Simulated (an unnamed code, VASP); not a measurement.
# One calculation of CsMg3, two programs

The input INCAR:

```
ALGO = Normal ; EDIFF = 1E-7
ENCUT = 520 ; GGA = PE
ISIF = 2 ; ISMEAR = -1
LASPH = True ; LCHARG = True
LELF = True ; LREAL = False
LVHAR = True ; LWAVE = False
NELM = 60 ; PREC = Accurate
SIGMA = 0.05
```

The input KPOINTS:

```
k-points
0
Gamma
  5 5 3
```

The input POSCAR:

```
CsMg3
1.0
    3.6024998400      0.0000000000      0.0000000000
    0.0000000000      4.7047267200      0.0000000000
    0.0000000000      0.0000000000      8.4345170000
Cs Mg
1 3
Direct
    0.5000000000      0.0000000000      0.1375930000
    0.5000000000      0.5000000000      0.7490380000
    0.0000000000      0.5000000000      0.4491800000
    0.0000000000      0.0000000000      0.6641890000
```

Contents of input.yaml:

```yaml
crystal:
  lattice:
    - [3.60249984, 0.0, 0.0]
    - [0.0, 4.70472672, 0.0]
    - [0.0, 0.0, 8.434517]
  atoms:
    - { symbol: Cs, position: [0.5, 0.0, 0.137593] }
    - { symbol: Mg, position: [0.5, 0.5, 0.749038] }
    - { symbol: Mg, position: [0.0, 0.5, 0.44918] }
    - { symbol: Mg, position: [0.0, 0.0, 0.664189] }
hamiltonian:
  xc: pbe
  pseudopotentials: { kind: paw }
kpoints:
  mp_grid: { grid: [5, 5, 3] }
scf:
  occupations: { method: fermi_dirac, width: 0.05 }
output:
  forces: true
  stress: true
  eigenvalues: true
  write_density: true
  write_potential: true
  elf: true
  volumetric_format: npy
```

Change from the starting cell: strain = -0.04.

Alike in both runs: task single point; functional PBE; k mesh 5 × 5 × 3; occupations fermi-dirac, width 0.05 eV; no spin polarisation.

```csv
,VASP,unnamed code
version,VASP 6.6.1,unnamed code
potentials or method,"VASP PAW PBE potentials, release 64 (Cs_sv, Mg)",unnamed-code PAW
plane-wave cutoff (eV),520,420
valence electrons in the cell,15,39
```

VASP gave:

```
gap on the k mesh at the Fermi level (eV)       : none
pressure (GPa)                                  : 1.3
largest component of the traceless stress (GPa) : 1.00
rms of the force components (eV/Å)              : 0.078
```

Q: What did the unnamed code give for the same quantities?

A: gap on the k mesh at the Fermi level (eV): none; pressure (GPa): 1.3; largest component of the traceless stress (GPa): 1.01; rms of the force components (eV/Å): 0.081.

Atom by atom the forces differ by 0.003 eV/Å (rms over components). A gap of «none» marks a metal or a gap that the smearing closes. With one functional, cell and mesh, what is left measures potentials, basis and numerics. The two sets of potentials don't hold the same shells in valence.

The runs have no spin-orbit coupling, so splittings on Cs are missing.

Time and hardware:

|  | VASP | unnamed code |
| --- | --- | --- |
| wall time | not given | 3.8 s |
| run on | 1 core | 2 threads |
| processor | Intel Xeon Platinum 8259CL (Skylake/Cascade Lake) | Arm Neoverse V2 |
| launch command | `mpirun -np 1 vasp_std > vasp.out` | `dft run input.yaml --threads 2 --pin off --max-ram 5632MiB --backend cpu --events-out ev --progress --plain --runs-dir out` |

Each run was timed once on a host shared with other jobs, which can slow it. A time includes anything else that the run computed. The unnamed code was a development build. These times show the scale of the cost.
